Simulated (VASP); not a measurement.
# Ta2O5 (I4/mmm) in VASP: notebook

Runs on Ta2O5. Level: PBEsol. Tasks: single point.

Everything below comes from runs of VASP 6.6.1. Logs are shortened: lines on timing, memory, paths and dates and some standing lists are left out, and cuts for length are marked.

## (1) The cell of the first run

Symmetry: I4/mmm, No. 139, tetragonal system. Conventional cell: a = 5.206 Å, b = 5.206 Å, c = 9.129 Å, α = 90.00°, β = 90.00°, γ = 90.00°. Ta (site symmetry 4mm) has 5 O at 1.84 to 1.89 Å within 2.4 Å. Within 2.4 Å of O (site symmetry 4/mmm) lie 2 Ta at 1.84 Å. Within 2.5 Å of O (site symmetry 2/m) lie 2 Ta at 1.89 Å.

## (2) Single point, PBEsol (17.67 Å³/atom)

INCAR

```
ALGO = Normal
EDIFF = 1E-6
ENCUT = 520
GGA = PS
ISIF = 2
ISMEAR = 0
LASPH = True
LCHARG = False
LREAL = False
LWAVE = False
NBANDS = 35
NELM = 100
PREC = Accurate
SIGMA = 0.02
```

KPOINTS

```
k-points
0
Gamma
  8 8 8
```

POSCAR

```
Ta2O5
1.0
   -2.6028974686      2.6028974686      4.5646161682
    2.6028974686     -2.6028974686      4.5646161682
    2.6028974686      2.6028974686     -4.5646161682
Ta O
2 5
Direct
    0.2011974624      0.2011974624      0.0000000000
    0.7988025376      0.7988025376      0.0000000000
    0.0000000000      0.0000000000      0.0000000000
    0.5000000000      0.0000000000      0.0000000000
    0.0000000000      0.5000000000      0.0000000000
    0.0000000000      0.0000000000      0.5000000000
    0.5000000000      0.5000000000      0.5000000000
```

Potentials or basis: VASP PAW PBE potentials, release 64 (Ta_pv, O).

Launch:

```console
cat potpaw_PBE.64/Ta_pv/POTCAR potpaw_PBE.64/O/POTCAR > POTCAR
mpirun -np 1 vasp_std > vasp.out
```

OUTCAR:

```text
EDIFF = 1E-6
   ENCUT = 520
   GGA = PS
   ISIF = 2
   ISMEAR = 0
   LASPH = True
   LREAL = False
   NELM = 100
   PREC = Accurate

 ion  position               nearest neighbor table
   1  0.201  0.201  0.000-   3 1.84   4 1.89   5 1.89   7 1.89   6 1.89
   2  0.799  0.799  0.000-   3 1.84   4 1.89   5 1.89   6 1.89   7 1.89
   3  0.000  0.000  0.000-   1 1.84   2 1.84
   4  0.500  0.000  0.000-   1 1.89   2 1.89
   5  0.000  0.500  0.000-   1 1.89   2 1.89
   6  0.000  0.000  0.500-   1 1.89   2 1.89
   7  0.500  0.500  0.500-   2 1.89   1 1.89

  LATTYP: Found a body centered tetragonal cell.
 ALAT       =     5.2057949372
 C/A-ratio  =     1.7536672970

  Lattice vectors:

 A1 = (  -2.6028974686,   2.6028974686,   4.5646161682)
 A2 = (   2.6028974686,  -2.6028974686,   4.5646161682)
 A3 = (   2.6028974686,   2.6028974686,  -4.5646161682)

Analysis of symmetry for initial positions (statically):
=====================================================================
 Subroutine PRICEL returns:
 Original cell was already a primitive cell.

 Routine SETGRP: Setting up the symmetry group for a
 body centered tetragonal supercell.

 Subroutine GETGRP returns: Found 16 space group operations
 (whereof 16 operations were pure point group operations)
 out of a pool of 16 trial point group operations.

The static configuration has the point symmetry D_4h.

Analysis of symmetry for dynamics (positions and initial velocities):
=====================================================================
 Subroutine PRICEL returns:
 Original cell was already a primitive cell.

 Routine SETGRP: Setting up the symmetry group for a
 body centered tetragonal supercell.

 Subroutine GETGRP returns: Found 16 space group operations
 (whereof 16 operations were pure point group operations)
 out of a pool of 16 trial point group operations.

The dynamic configuration has the point symmetry D_4h.

 Subroutine INISYM returns: Found 16 space group operations
 (whereof 16 operations are pure point group operations),
 and found     1 'primitive' translations

----------------------------------------------------------------------------------------

                                     Primitive cell

  volume of cell :     123.7025

  direct lattice vectors                    reciprocal lattice vectors
    -2.602897469  2.602897469  4.564616168     0.000000000  0.192093621  0.109538235
     2.602897469 -2.602897469  4.564616168     0.192093621  0.000000000  0.109538235
     2.602897469  2.602897469 -4.564616168     0.192093621  0.192093621  0.000000000

  length of vectors
     5.863946728  5.863946728  5.863946728     0.221130243  0.221130243  0.271661404

  position of ions in fractional coordinates (direct lattice)
     0.201197462  0.201197462  0.000000000
     0.798802538  0.798802538  0.000000000
     0.000000000  0.000000000  0.000000000
     0.500000000  0.000000000  0.000000000
     0.000000000  0.500000000  0.000000000
     0.000000000  0.000000000  0.500000000
     0.500000000  0.500000000  0.500000000

  ion indices of the primitive-cell ions
   primitive index   ion index
                 1           1
                 2           2
                 3           3
                 4           4
                 5           5
                 6           6
                 7           7

----------------------------------------------------------------------------------------

 KPOINTS: k-points

Automatic generation of k-mesh.
 Grid dimensions read from file:
 generate k-points for:    8    8    8

 Generating k-lattice:

  Cartesian coordinates                     Fractional coordinates (reciprocal lattice)
     0.000000000  0.024011703  0.013692279     0.125000000  0.000000000  0.000000000
     0.024011703  0.000000000  0.013692279     0.000000000  0.125000000  0.000000000
     0.024011703  0.024011703  0.000000000     0.000000000  0.000000000  0.125000000

  Length of vectors
     0.027641280  0.027641280  0.033957676

  Shift w.r.t. Gamma in fractional coordinates (k-lattice)
     0.000000000  0.000000000  0.000000000

 Subroutine IBZKPT returns following result:
 ===========================================

 Found     59 irreducible k-points:

 Following reciprocal coordinates:
            Coordinates               Weight
  0.000000  0.000000  0.000000      1.000000
  0.125000  0.000000 -0.000000      8.000000
  0.250000  0.000000 -0.000000      8.000000
  0.375000  0.000000  0.000000      8.000000
  0.500000  0.000000 -0.000000      4.000000
  0.125000  0.125000 -0.000000      8.000000
[... 16 lines left out ...]
  0.250000  0.125000  0.125000     16.000000
  0.375000  0.125000  0.125000      8.000000
 [... further k-points ...]
   k-points           NKPTS =     59   k-points in BZ     NKDIM =     59   number of bands    NBANDS=     35
   number of dos      NEDOS =    301   number of ions     NIONS =      7
   total plane-waves  NPLWV = 110592
   dimension x,y,z NGX =    48 NGY =   48 NGZ =   48
   dimension x,y,z NGXF=    96 NGYF=   96 NGZF=   96
   ions per type =               2   5
   NGX,Y,Z   is equivalent  to a cutoff of  13.61, 13.61, 13.61 a.u.
   NGXF,Y,Z  is equivalent  to a cutoff of  27.22, 27.22, 27.22 a.u.
 SYSTEM =  unknown system
   PREC   = accura    normal or accurate (medium, high low for compatibility)
   ISTART =      0    job   : 0-new  1-cont  2-samecut
   ICHARG =      2    charge: 1-file 2-atom 10-const
   ISPIN  =      1    spin polarized calculation?
   LNONCOLLINEAR =      F non collinear calculations
   LSORBIT =      F    spin-orbit coupling
   LASPH  =      T    aspherical Exc in radial PAW
   ENCUT  =  520.0 eV  38.22 Ry    6.18 a.u.  10.90 10.90 10.90*2*pi/ulx,y,z
   NELM   =    100;   NELMIN=  2; NELMDL= -5     # of ELM steps
   EDIFF  = 0.1E-05   stopping-criterion for ELM
   LREAL  =      F    real-space projection
[... 7 lines left out ...]
   TEBEG  =    0.0;   TEEND  =   0.0 temperature during run
   PSTRESS=    0.0 pullay stress
   NELECT =      52.0000    total number of electrons
   NUPDOWN=      -1.0000    fix difference up-down
   EMIN   =  10.00;   EMAX   =-10.00  energy-range for DOS
   EFERMI =   0.00;   METHOD = LEGACY
   ISMEAR =     0;   SIGMA  =   0.02  broadening in eV -4-tet -1-fermi 0-gaus
   EFERMI_NEDOS =   21; number of points for ismear=-14 and -15
   IALGO  =     38    algorithm
   IMIX   =      4    mixing-type and parameters
     AMIX     =   0.40;   BMIX     =  1.00
     AMIX_MAG =   1.60;   BMIX_MAG =  1.00
  volume/ion in A,a.u.               =      17.67       119.26
  Fermi-wavevector in a.u.,A,eV,Ry     =   1.226356  2.317476 20.462462  1.503949
  Thomas-Fermi vector in A             =   2.361360
   LORBIT       =      0    0 simple, 1 ext, 2 COOP (PROOUT), +10 PAW based schemes
   GGA     = PS    functional components
   LHFCALC =     F    Hartree Fock is set to
   AEXX    =    0.0000 exact exchange contribution
   IVDW    =     0    specifies the selected vdW correction
   LEPSILON=     F    determine dielectric tensor
   LRPA    =     F    only Hartree local field effects (RPA)
 non-spin polarized calculation
 Gauss-broadening in eV      SIGMA  =   0.02
  energy-cutoff  :      520.00
  volume of cell :      123.70
 maximum number of plane-waves:      3356
 NGX is ok and might be reduce to    48
   NGX = 21   NGY = 21   NGZ = 21

 number of electron      52.0000013 magnetization

 Free energy of the ion-electron system (eV)
  ---------------------------------------------------
  ext. energy  EPLUGINS =         0.00000000
  ---------------------------------------------------
  free energy    TOTEN  =       -69.80204464 eV

  energy without entropy =      -69.80204464  energy(sigma->0) =      -69.80204464

 E-fermi :   0.3658     XC(G=0):  -8.4781

 val. band max:        0.1750523961   @ k =   0.0000   0.0000   0.0000
 cond. band min:       1.9579560836   @ k =   0.0000   0.0000   0.0000
 fundamental gap:      1.7829036875
 Fermi energy:         0.3657662512

 k-point     1 :       0.0000    0.0000    0.0000
  band No.  band energies     occupation
      1     -34.9174      2.00000
      2     -34.7707      2.00000
      3     -34.6142      2.00000
      4     -34.6142      2.00000
      5     -34.4689      2.00000
      6     -34.4689      2.00000
[... 27 lines left out ...]
     34       7.2784      0.00000
     35       7.2784      0.00000

 k-point     2 :       0.1250    0.0000   -0.0000
  band No.  band energies     occupation
      1     -34.9172      2.00000
      2     -34.7718      2.00000
      3     -34.6088      2.00000
      4     -34.6083      2.00000
      5     -34.4745      2.00000
      6     -34.4745      2.00000
[... 27 lines left out ...]
     34       7.1015      0.00000
     35       7.5784      0.00000

 k-point     3 :       0.2500    0.0000   -0.0000
  band No.  band energies     occupation
      1     -34.9169      2.00000
      2     -34.7743      2.00000
      3     -34.5933      2.00000
      4     -34.5918      2.00000
      5     -34.4905      2.00000
      6     -34.4901      2.00000
[... 27 lines left out ...]
     34       6.6227      0.00000
     35       7.1938      0.00000
[... 723 lines left out ...]
 k-point    23 :       0.2500    0.1250    0.1250
  band No.  band energies     occupation
      1     -34.9158      2.00000
      2     -34.7751      2.00000
      3     -34.6154      2.00000
      4     -34.5766      2.00000
      5     -34.5067      2.00000
      6     -34.4684      2.00000
[... 27 lines left out ...]
     34       6.7181      0.00000
     35       6.8867      0.00000

 k-point    24 :       0.3750    0.1250    0.1250
  band No.  band energies     occupation
      1     -34.9155      2.00000
      2     -34.7756      2.00000
      3     -34.6007      2.00000
      4     -34.6001      2.00000
      5     -34.4833      2.00000
      6     -34.4831      2.00000
[... 27 lines left out ...]
     34       6.2394      0.00000
     35       7.0046      0.00000

 [... further k-points ...]

------------------------ aborting loop because EDIFF is reached ----------------------------------------

  FORCE on cell =-STRESS in cart. coord.  units (eV):
  Direction    XX          YY          ZZ          XY          YZ          ZX
  --------------------------------------------------------------------------------------
  -------------------------------------------------------------------------------------
  Total        8.4632894      8.4632894      8.1429566      0.0000000      0.0000000     -0.0000000
  in kB      109.6153554    109.6153554    105.4664498      0.0000000      0.0000000     -0.0000000
  external PRESSURE =     108.2323869 kB  Pullay stress =       0.0000000 kB

 VOLUME and BASIS-vectors are now :
 -----------------------------------------------------------------------------
  energy-cutoff  :      520.00
  volume of cell :      123.70
      direct lattice vectors                 reciprocal lattice vectors
    -2.602897469  2.602897469  4.564616168     0.000000000  0.192093621  0.109538235
     2.602897469 -2.602897469  4.564616168     0.192093621  0.000000000  0.109538235
     2.602897469  2.602897469 -4.564616168     0.192093621  0.192093621  0.000000000

 POSITION                                       TOTAL-FORCE (eV/Angst)
 -----------------------------------------------------------------------------------
      0.00000      0.00000      1.83678        -0.000000     -0.000000      0.046846
      0.00000      0.00000      7.29245        -0.000000     -0.000000     -0.046846
      0.00000      0.00000      0.00000         0.000000      0.000000      0.000000
     -1.30145      1.30145      2.28231         0.000000      0.000000      0.000000
      1.30145     -1.30145      2.28231         0.000000      0.000000      0.000000
      1.30145      1.30145     -2.28231         0.000000      0.000000      0.000000
      1.30145      1.30145      2.28231         0.000000      0.000000      0.000000
 -----------------------------------------------------------------------------------
    total drift:                                0.000000      0.000000     -0.000000

  FREE ENERGIE OF THE ION-ELECTRON SYSTEM (eV)
  ---------------------------------------------------
  free  energy   TOTEN  =       -69.8020446432 eV

  energy  without entropy=      -69.8020446432  energy(sigma->0) =      -69.80204464
```

Run time: 4.4 min. Hardware: 1 thread of AMD EPYC 9R45 (Zen 5), shared host; peak memory 0.4 GiB.

Results:

* Free energy: -69.8020 eV
* Pressure: 10.8 GPa
* Largest force: 0.047 eV/Å
* Band gap on the k mesh: 1.78 eV

Forces on the atoms (eV/Å):
```
Ta   0.000  0.000  0.047
Ta   0.000  0.000 -0.047
O    0.000  0.000  0.000
O    0.000  0.000  0.000
O    0.000  0.000  0.000
O    0.000  0.000  0.000
O    0.000  0.000  0.000
```

Stress tensor (GPa, compression positive):
```
10.96  0.00  0.00
 0.00 10.96  0.00
 0.00  0.00 10.55
```

Caveat: the cell stands under pressure; the PAW data sets were made with another functional, which shifts forces and pressure a little; spin-orbit coupling is left out, which moves the levels of the heavy elements.

## (3) Single point, PBEsol (18.24 Å³/atom)

This run uses another cell than the first one, of 18.24 Å³/atom.

INCAR

```
SYSTEM = Ta2O5
PREC = Accurate
ENCUT = 520
EDIFF = 1E-6
ISMEAR = 0
SIGMA = 0.02
LREAL = .FALSE.
LASPH = .TRUE.
NELM = 100
ALGO = Normal
ISIF = 2
LWAVE = .FALSE.
LCHARG = .FALSE.
GGA = PS
NBANDS = 35
```

KPOINTS

```
Automatic mesh
0
G
  8 8 8
  0 0 0
```

POSCAR

```
Ta2O5
1.0
   -2.6076461713      2.6076461713      4.6931554857
    2.6076461713     -2.6076461713      4.6931554857
    2.6076461713      2.6076461713     -4.6931554857
Ta O
2 5
Direct
    0.1982324940      0.1982324940      0.0000000000
    0.8017675060      0.8017675060      0.0000000000
    0.0000000000      0.0000000000      0.0000000000
    0.5000000000      0.0000000000      0.0000000000
    0.0000000000      0.5000000000      0.0000000000
    0.0000000000      0.0000000000      0.5000000000
    0.5000000000      0.5000000000      0.5000000000
```

Potentials or basis: VASP PAW PBE potentials, release 64 (Ta_pv, O).

Launch:

```console
cat potpaw_PBE.64/Ta_pv/POTCAR potpaw_PBE.64/O/POTCAR > POTCAR
mpirun -np 1 vasp_std > vasp.out
```

Run time: 4 min. Hardware: 1 thread of AMD EPYC 9R45 (Zen 5), shared host; peak memory 0.41 GiB.

The run converged. Its results:

```yaml
Free_energy: -70.0014 eV
Pressure: 5.7 GPa
Largest_force: 0.025 eV/Å
Band_gap_on_the_k_mesh: 1.67 eV
```

Forces in eV/Å, atoms in the order of the input:
```
Ta   0.000  0.000  0.025
Ta   0.000  0.000 -0.025
O    0.000  0.000  0.000
O    0.000  0.000  0.000
O    0.000  0.000  0.000
O    0.000  0.000  0.000
O    0.000  0.000  0.000
```

Stress tensor (GPa, compression positive):
```
5.84 0.00 0.00
0.00 5.84 0.00
0.00 0.00 5.36
```

Levels at points of the mesh, in eV from the valence-band top:
```csv
k point,band 24,band 25,band 26,band 27,band 28,band 29
"(0.00, 0.00, 0.00)",-1.19,-1.19,0.00,1.67,1.97,1.97
"(0.50, 0.00, 0.00)",-2.14,-0.86,-0.84,3.12,3.78,4.21
"(0.50, 0.50, 0.00)",-2.29,-2.16,-2.05,2.02,4.01,4.03
"(0.50, 0.50, 0.50)",-1.25,-1.25,0.00,1.80,3.94,3.94
```

Caveat: the cell stands under pressure; the PAW data sets were made with another functional, which shifts forces and pressure a little; spin-orbit coupling is left out, which moves the levels of the heavy elements.

## (4) Single point, PBEsol (19.36 Å³/atom)

This run uses another cell than the first one, of 19.36 Å³/atom.

INCAR: that of step 3 with these lines changed.

```diff
@@ -12,4 +12,6 @@
 LWAVE = .FALSE.
-LCHARG = .FALSE.
+LCHARG = .TRUE.
 GGA = PS
+LELF = .TRUE.
+LVHAR = .TRUE.
 NBANDS = 35
```

KPOINTS

```
regular mesh
0
G
  8 8 8
  0 0 0
```

POSCAR

```
Ta2O5
1.0
   -2.6355123640      2.6355123640      4.8786272976
    2.6355123640     -2.6355123640      4.8786272976
    2.6355123640      2.6355123640     -4.8786272976
Ta O
2 5
Direct
    0.1955711833      0.1955711833      0.0000000000
    0.8044288167      0.8044288167      0.0000000000
    0.0000000000      0.0000000000      0.0000000000
    0.5000000000      0.0000000000      0.0000000000
    0.0000000000      0.5000000000      0.0000000000
    0.0000000000      0.0000000000      0.5000000000
    0.5000000000      0.5000000000      0.5000000000
```

Launch:

```console
cat potpaw_PBE.64/Ta_pv/POTCAR potpaw_PBE.64/O/POTCAR > POTCAR
mpirun -np 1 vasp_std > vasp.out
```

Wall time 4.1 min (1 thread of AMD EPYC 9R45 (Zen 5), shared host); peak memory 0.42 GiB.

The run converged. Its results:

- Free energy: -70.0467 eV
- Pressure: -3.6 GPa
- Largest force: 0.006 eV/Å
- Band gap on the k mesh: 1.52 eV

Forces in eV/Å, atoms in the order of the input:
```
Ta   0.000  0.000  0.006
Ta   0.000  0.000 -0.006
O    0.000  0.000  0.000
O    0.000  0.000  0.000
O    0.000  0.000  0.000
O    0.000  0.000  0.000
O    0.000  0.000  0.000
```

Stress tensor (GPa, compression positive):
```
-3.49  0.00  0.00
 0.00 -3.49  0.00
 0.00  0.00 -3.70
```

Levels at points of the mesh, in eV from the valence-band top:
```
           k point  band 23  band 24  band 25  band 26  band 27  band 28  band 29  band 30
(0.00, 0.00, 0.00)    -1.45    -1.17    -1.17     0.00     1.52     1.84     1.84     2.54
(0.50, 0.00, 0.00)    -2.64    -2.06    -0.82    -0.80     2.88     3.53     3.92     3.93
(0.50, 0.50, 0.00)    -2.24    -2.21    -2.19    -2.06     1.88     3.71     3.83     4.48
(0.50, 0.50, 0.50)    -1.48    -1.23    -1.23     0.00     1.63     3.63     3.63     4.59
```

Caveat: the cell stands under tension; the PAW data sets were made with another functional, which shifts forces and pressure a little; spin-orbit coupling is left out, which moves the levels of the heavy elements.

## (5) Summary

```csv
cell,gap on the mesh (eV),pressure (GPa),largest force (eV/Å)
"a = 5.864 Å, angles 127.3, 127.3, 77.8°, 7 atoms, atomic positions A",1.78,10.8,0.05
"a = 5.969 Å, angles 128.2, 128.2, 76.3°, 7 atoms, atomic positions B",1.67,5.7,0.02
"a = 6.139 Å, angles 129.2, 129.2, 74.8°, 7 atoms, atomic positions C",1.52,-3.6,0.01
```

Alike in all rows: task single point; level PBEsol; potentials or basis VASP PAW PBE potentials, release 64 (Ta_pv, O); no spin polarisation; k mesh 8 × 8 × 8; cutoff (eV) 520; smearing gaussian 0.02 eV.

Caveats: the PAW data sets were made with another functional, which shifts forces and pressure a little; spin-orbit coupling is left out, which moves the levels of the heavy elements; the cell stands under pressure (at least some runs); the cell stands under tension (at least some runs).

Total energies depend on the potentials used, so only differences within one code and one set of settings carry meaning.
